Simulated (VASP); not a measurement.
# CdCu3 (Pm-3m) in VASP: further runs

The runs below take CdCu3 through single point, with r2SCAN.

All numbers are computed with VASP 6.6.1; they aren't measurements. Logs are shortened: lines on timing, memory, paths and dates and some standing lists are left out, and cuts for length are marked.

**1. The cell of the first run**

It takes space group Pm-3m (No. 221, cubic). Conventional cell: a = 3.826 Å, b = 3.826 Å, c = 3.826 Å, α = 90.00°, β = 90.00°, γ = 90.00°. Cd (site symmetry m-3m) has 12 Cu at 2.71 Å within 3.6 Å. Cu (site symmetry 4/mmm) has 4 Cd at 2.71 Å and 8 Cu at 2.71 Å within 3.6 Å.

**2. Single point, r2SCAN**

POSCAR

```
CdCu3
1.0
    3.8257010000      0.0000000000      0.0000000000
    0.0000000000      3.8257010000      0.0000000000
    0.0000000000      0.0000000000      3.8257010000
Cd Cu
1 3
Direct
    0.0000000000      0.0000000000      0.0000000000
    0.0000000000      0.5000000000      0.5000000000
    0.5000000000      0.0000000000      0.5000000000
    0.5000000000      0.5000000000      0.0000000000
```

INCAR.step1

```
SYSTEM = CdCu3
ALGO = Normal ; EDIFF = 1E-4
ENCUT = 520 ; GGA = PE
ISMEAR = 0 ; LASPH = .TRUE.
LCHARG = .FALSE. ; LREAL = .FALSE.
LWAVE = .TRUE. ; NBANDS = 30
NELM = 80 ; PREC = Accurate
SIGMA = 0.1
```

INCAR.step2

```
SYSTEM = CdCu3
ALGO = Normal ; EDIFF = 1E-7
ENCUT = 520 ; ISIF = 2
ISMEAR = 0 ; ISTART = 1
LASPH = .TRUE. ; LCHARG = .FALSE.
LMIXTAU = .TRUE. ; LREAL = .FALSE.
LWAVE = .FALSE. ; METAGGA = R2SCAN
NBANDS = 30 ; NELM = 80
PREC = Accurate ; SIGMA = 0.1
```

KPOINTS

```
k-points
0
G
  6 6 6
  0 0 0
```

Potentials or basis: VASP PAW PBE potentials, release 64 (Cd, Cu).

Started as:

```sh
$ cat potpaw_PBE.64/Cd/POTCAR potpaw_PBE.64/Cu/POTCAR > POTCAR
$ cp INCAR.step1 INCAR
$ mpirun -np 1 vasp_std > vasp.out
$ cp INCAR.step2 INCAR
$ mpirun -np 1 vasp_std > vasp.out
```

OUTCAR:

```text
SYSTEM = CdCu3
   EDIFF = 1E-7
   ENCUT = 520
   ISIF = 2
   ISMEAR = 0
   ISTART = 1
   LASPH = .TRUE.
   LREAL = .FALSE.
   METAGGA = R2SCAN
   NELM = 80
   PREC = Accurate

 ion  position               nearest neighbor table
   1  0.000  0.000  0.000-   2 2.71   3 2.71   4 2.71   2 2.71   3 2.71   2 2.71   4 2.71   2 2.71
                             3 2.71   4 2.71   3 2.71   4 2.71
   2  0.000  0.500  0.500-   1 2.71   3 2.71   4 2.71   1 2.71   4 2.71   1 2.71   3 2.71   1 2.71
                             3 2.71   4 2.71   4 2.71   3 2.71
   3  0.500  0.000  0.500-   1 2.71   2 2.71   4 2.71   1 2.71   4 2.71   2 2.71   4 2.71   4 2.71
                             1 2.71   2 2.71   1 2.71   2 2.71
   4  0.500  0.500  0.000-   1 2.71   2 2.71   3 2.71   2 2.71   3 2.71   1 2.71   3 2.71   3 2.71
                             1 2.71   2 2.71   2 2.71   1 2.71

  LATTYP: Found a simple cubic cell.
 ALAT       =     3.8257010000

  Lattice vectors:

 A1 = (   3.8257010000,   0.0000000000,   0.0000000000)
 A2 = (   0.0000000000,   3.8257010000,   0.0000000000)
 A3 = (   0.0000000000,   0.0000000000,   3.8257010000)

Analysis of symmetry for initial positions (statically):
=====================================================================
 Subroutine PRICEL returns:
 Original cell was already a primitive cell.

 Routine SETGRP: Setting up the symmetry group for a
 simple cubic supercell.

 Subroutine GETGRP returns: Found 48 space group operations
 (whereof 48 operations were pure point group operations)
 out of a pool of 48 trial point group operations.

The static configuration has the point symmetry O_h .

Analysis of symmetry for dynamics (positions and initial velocities):
=====================================================================
 Subroutine PRICEL returns:
 Original cell was already a primitive cell.

 Routine SETGRP: Setting up the symmetry group for a
 simple cubic supercell.

 Subroutine GETGRP returns: Found 48 space group operations
 (whereof 48 operations were pure point group operations)
 out of a pool of 48 trial point group operations.

The dynamic configuration has the point symmetry O_h .

 Subroutine INISYM returns: Found 48 space group operations
 (whereof 48 operations are pure point group operations),
 and found     1 'primitive' translations

----------------------------------------------------------------------------------------

                                     Primitive cell

  volume of cell :      55.9929

  direct lattice vectors                    reciprocal lattice vectors
     3.825701000  0.000000000  0.000000000     0.261390004  0.000000000  0.000000000
     0.000000000  3.825701000  0.000000000     0.000000000  0.261390004  0.000000000
     0.000000000  0.000000000  3.825701000     0.000000000  0.000000000  0.261390004

  length of vectors
     3.825701000  3.825701000  3.825701000     0.261390004  0.261390004  0.261390004

  position of ions in fractional coordinates (direct lattice)
     0.000000000  0.000000000  0.000000000
     0.000000000  0.500000000  0.500000000
     0.500000000  0.000000000  0.500000000
     0.500000000  0.500000000  0.000000000

  ion indices of the primitive-cell ions
   primitive index   ion index
                 1           1
                 2           2
                 3           3
                 4           4

----------------------------------------------------------------------------------------

 KPOINTS: k-points

Automatic generation of k-mesh.
 Grid dimensions read from file:
 generate k-points for:    6    6    6

 Generating k-lattice:

  Cartesian coordinates                     Fractional coordinates (reciprocal lattice)
     0.043565001  0.000000000  0.000000000     0.166666667  0.000000000  0.000000000
     0.000000000  0.043565001  0.000000000     0.000000000  0.166666667  0.000000000
     0.000000000  0.000000000  0.043565001     0.000000000  0.000000000  0.166666667

  Length of vectors
     0.043565001  0.043565001  0.043565001

  Shift w.r.t. Gamma in fractional coordinates (k-lattice)
     0.000000000  0.000000000  0.000000000

 Subroutine IBZKPT returns following result:
 ===========================================

 Found     20 irreducible k-points:

 Following reciprocal coordinates:
            Coordinates               Weight
  0.000000  0.000000  0.000000      1.000000
  0.166667  0.000000  0.000000      6.000000
  0.333333  0.000000  0.000000      6.000000
  0.500000  0.000000  0.000000      3.000000
  0.166667  0.166667  0.000000     12.000000
  0.333333  0.166667  0.000000     24.000000
[... 12 lines left out ...]
  0.500000  0.500000  0.333333      6.000000
  0.500000  0.500000  0.500000      1.000000
   k-points           NKPTS =     20   k-points in BZ     NKDIM =     20   number of bands    NBANDS=     30
   number of dos      NEDOS =    301   number of ions     NIONS =      4
   total plane-waves  NPLWV =  21952
   dimension x,y,z NGX =    28 NGY =   28 NGZ =   28
   dimension x,y,z NGXF=    56 NGYF=   56 NGZF=   56
   ions per type =               1   3
   NGX,Y,Z   is equivalent  to a cutoff of  12.17, 12.17, 12.17 a.u.
   NGXF,Y,Z  is equivalent  to a cutoff of  24.33, 24.33, 24.33 a.u.
 SYSTEM =  CdCu3
   PREC   = accura    normal or accurate (medium, high low for compatibility)
   ISTART =      1    job   : 0-new  1-cont  2-samecut
   ICHARG =      0    charge: 1-file 2-atom 10-const
   ISPIN  =      1    spin polarized calculation?
   LNONCOLLINEAR =      F non collinear calculations
   LSORBIT =      F    spin-orbit coupling
   LASPH  =      T    aspherical Exc in radial PAW
   ENCUT  =  520.0 eV  38.22 Ry    6.18 a.u.   7.11  7.11  7.11*2*pi/ulx,y,z
   NELM   =     80;   NELMIN=  2; NELMDL=  0     # of ELM steps
   EDIFF  = 0.1E-06   stopping-criterion for ELM
   LREAL  =      F    real-space projection
   EDIFFG = 0.1E-05   stopping-criterion for IOM
   NSW    =      0    number of steps for IOM
   IBRION =     -1    ionic relax: 0-MD 1-quasi-New 2-CG
   NFREE  =      0    steps in history (QN), initial steepest desc. (CG)
   ISIF   =      2    stress and relaxation
   ISYM   =      2    0-nonsym 1-usesym 2-fastsym
   POTIM  = 0.5000    time-step for ionic-motion
   TEBEG  =    0.0;   TEEND  =   0.0 temperature during run
   PSTRESS=    0.0 pullay stress
   NELECT =      45.0000    total number of electrons
   NUPDOWN=      -1.0000    fix difference up-down
   EMIN   =  10.00;   EMAX   =-10.00  energy-range for DOS
   EFERMI =   0.00;   METHOD = LEGACY
   ISMEAR =     0;   SIGMA  =   0.10  broadening in eV -4-tet -1-fermi 0-gaus
   EFERMI_NEDOS =   21; number of points for ismear=-14 and -15
   IALGO  =     38    algorithm
   IMIX   =      4    mixing-type and parameters
     AMIX     =   0.40;   BMIX     =  1.00
     AMIX_MAG =   1.60;   BMIX_MAG =  1.00
  volume/ion in A,a.u.               =      14.00        94.46
  Fermi-wavevector in a.u.,A,eV,Ry     =   1.522070  2.876295 31.520580  2.316697
  Thomas-Fermi vector in A             =   2.630699
   LORBIT       =      0    0 simple, 1 ext, 2 COOP (PROOUT), +10 PAW based schemes
   METAGGA = R2SCAN    functional components
   LHFCALC =     F    Hartree Fock is set to
   AEXX    =    0.0000 exact exchange contribution
   IVDW    =     0    specifies the selected vdW correction
   LEPSILON=     F    determine dielectric tensor
   LRPA    =     F    only Hartree local field effects (RPA)
 non-spin polarized calculation
 Gauss-broadening in eV      SIGMA  =   0.10
  energy-cutoff  :      520.00
  volume of cell :       55.99
 maximum number of plane-waves:      1532
   NGX = 15   NGY = 15   NGZ = 15

 number of electron      44.9999873 magnetization

 Free energy of the ion-electron system (eV)
  ---------------------------------------------------
  ext. energy  EPLUGINS =         0.00000000
  ---------------------------------------------------
  free energy    TOTEN  =       -52.23243834 eV

  energy without entropy =      -52.22720621  energy(sigma->0) =      -52.22982228

 E-fermi :   5.9336     XC(G=0): -13.1880

 val. band max:        5.9121859735   @ k =   0.5000   0.3333   0.3333
 cond. band min:       6.0398771677   @ k =   0.5000   0.3333   0.0000
 fundamental gap:      0.1276911943
 Fermi energy:         5.9335713365

 k-point     1 :       0.0000    0.0000    0.0000
  band No.  band energies     occupation
      1      -3.8314      2.00000
      2      -3.8076      2.00000
      3      -3.8076      2.00000
      4      -3.4916      2.00000
      5      -3.4916      2.00000
      6      -3.4916      2.00000
[... 22 lines left out ...]
     29      17.0242      0.00000
     30      17.0242      0.00000

 k-point     2 :       0.1667    0.0000    0.0000
  band No.  band energies     occupation
      1      -3.7775      2.00000
      2      -3.7494      2.00000
      3      -3.4907      2.00000
      4      -3.4907      2.00000
      5      -3.4864      2.00000
      6      -3.4809      2.00000
[... 22 lines left out ...]
     29      15.7909      0.00000
     30      15.9253      0.00000

 k-point     3 :       0.3333    0.0000    0.0000
  band No.  band energies     occupation
      1      -3.7167      2.00000
      2      -3.6246      2.00000
      3      -3.4887      2.00000
      4      -3.4887      2.00000
      5      -3.4594      2.00000
      6      -2.4790      2.00000
[... 22 lines left out ...]
     29      14.1958      0.00000
     30      14.5554      0.00000

 k-point     4 :       0.5000    0.0000    0.0000
  band No.  band energies     occupation
      1      -3.6860      2.00000
      2      -3.5601      2.00000
      3      -3.4877      2.00000
      4      -3.4877      2.00000
      5      -3.4486      2.00000
      6      -0.9185      2.00000
[... 484 lines left out ...]
     29      20.8916      0.00000
     30      21.0005      0.00000

 k-point    19 :       0.5000    0.5000    0.3333
  band No.  band energies     occupation
      1      -3.8003      2.00000
      2      -3.7234      2.00000
      3      -3.7234      2.00000
      4      -3.2862      2.00000
      5      -3.1873      2.00000
      6       0.5265      2.00000
[... 22 lines left out ...]
     29      22.1815      0.00000
     30      22.1815      0.00000

 k-point    20 :       0.5000    0.5000    0.5000
  band No.  band energies     occupation
      1      -3.7972      2.00000
      2      -3.7972      2.00000
      3      -3.7972      2.00000
      4      -3.1982      2.00000
      5      -3.1982      2.00000
      6       0.5048      2.00000
[... 22 lines left out ...]
     29      24.7897      0.00000
     30      24.7901      0.00000

------------------------ aborting loop because EDIFF is reached ----------------------------------------

  FORCE on cell =-STRESS in cart. coord.  units (eV):
  Direction    XX          YY          ZZ          XY          YZ          ZX
  --------------------------------------------------------------------------------------
  -------------------------------------------------------------------------------------
  Total       -1.2832059     -1.2832059     -1.2832059     -0.0000000      0.0000000     -0.0000000
  in kB      -36.7175649    -36.7175649    -36.7175649     -0.0000000      0.0000000     -0.0000000
  external PRESSURE =     -36.7175649 kB  Pullay stress =       0.0000000 kB

 VOLUME and BASIS-vectors are now :
 -----------------------------------------------------------------------------
  energy-cutoff  :      520.00
  volume of cell :       55.99
      direct lattice vectors                 reciprocal lattice vectors
     3.825701000  0.000000000  0.000000000     0.261390004  0.000000000  0.000000000
     0.000000000  3.825701000  0.000000000     0.000000000  0.261390004  0.000000000
     0.000000000  0.000000000  3.825701000     0.000000000  0.000000000  0.261390004

 POSITION                                       TOTAL-FORCE (eV/Angst)
 -----------------------------------------------------------------------------------
      0.00000      0.00000      0.00000         0.000000      0.000000      0.000000
      0.00000      1.91285      1.91285         0.000000      0.000000      0.000000
      1.91285      0.00000      1.91285         0.000000      0.000000      0.000000
      1.91285      1.91285      0.00000         0.000000      0.000000      0.000000
 -----------------------------------------------------------------------------------
    total drift:                                0.000000      0.000000      0.000000

  FREE ENERGIE OF THE ION-ELECTRON SYSTEM (eV)
  ---------------------------------------------------
  free  energy   TOTEN  =       -52.2324383397 eV

  energy  without entropy=      -52.2272062138  energy(sigma->0) =      -52.22982228
```

Run time: 4.1 min. Hardware: 1 thread of Oxide Virtual Turin-like, shared host; peak memory 0.15 GiB.

What came out:

```yaml
Free_energy: -52.2324 eV
Pressure: -3.7 GPa
Band_gap_on_the_k_mesh: zero (an odd number of electrons rules out a gap without spin polarisation)
```

Levels at points of the mesh, in eV from the Fermi level:
```csv
k point,band 20,band 21,band 22,band 23,band 24,band 25
"(0.00, 0.00, 0.00)",-2.02,-2.02,0.63,0.63,0.63,5.56
"(0.50, 0.00, 0.00)",-2.71,-2.40,-2.02,4.85,4.85,5.14
"(0.50, 0.50, 0.00)",-2.58,-1.80,-1.60,-1.12,-1.12,8.28
"(0.50, 0.50, 0.50)",-2.17,-1.83,-1.83,-1.83,-1.23,2.14
```

Caveat: the cell stands under tension; the PAW data sets were made with another functional, which shifts forces and pressure a little.

(Part 1 of 3 ends here.)

The gap in the log of VASP goes by the Fermi energy; the results here count the filled bands.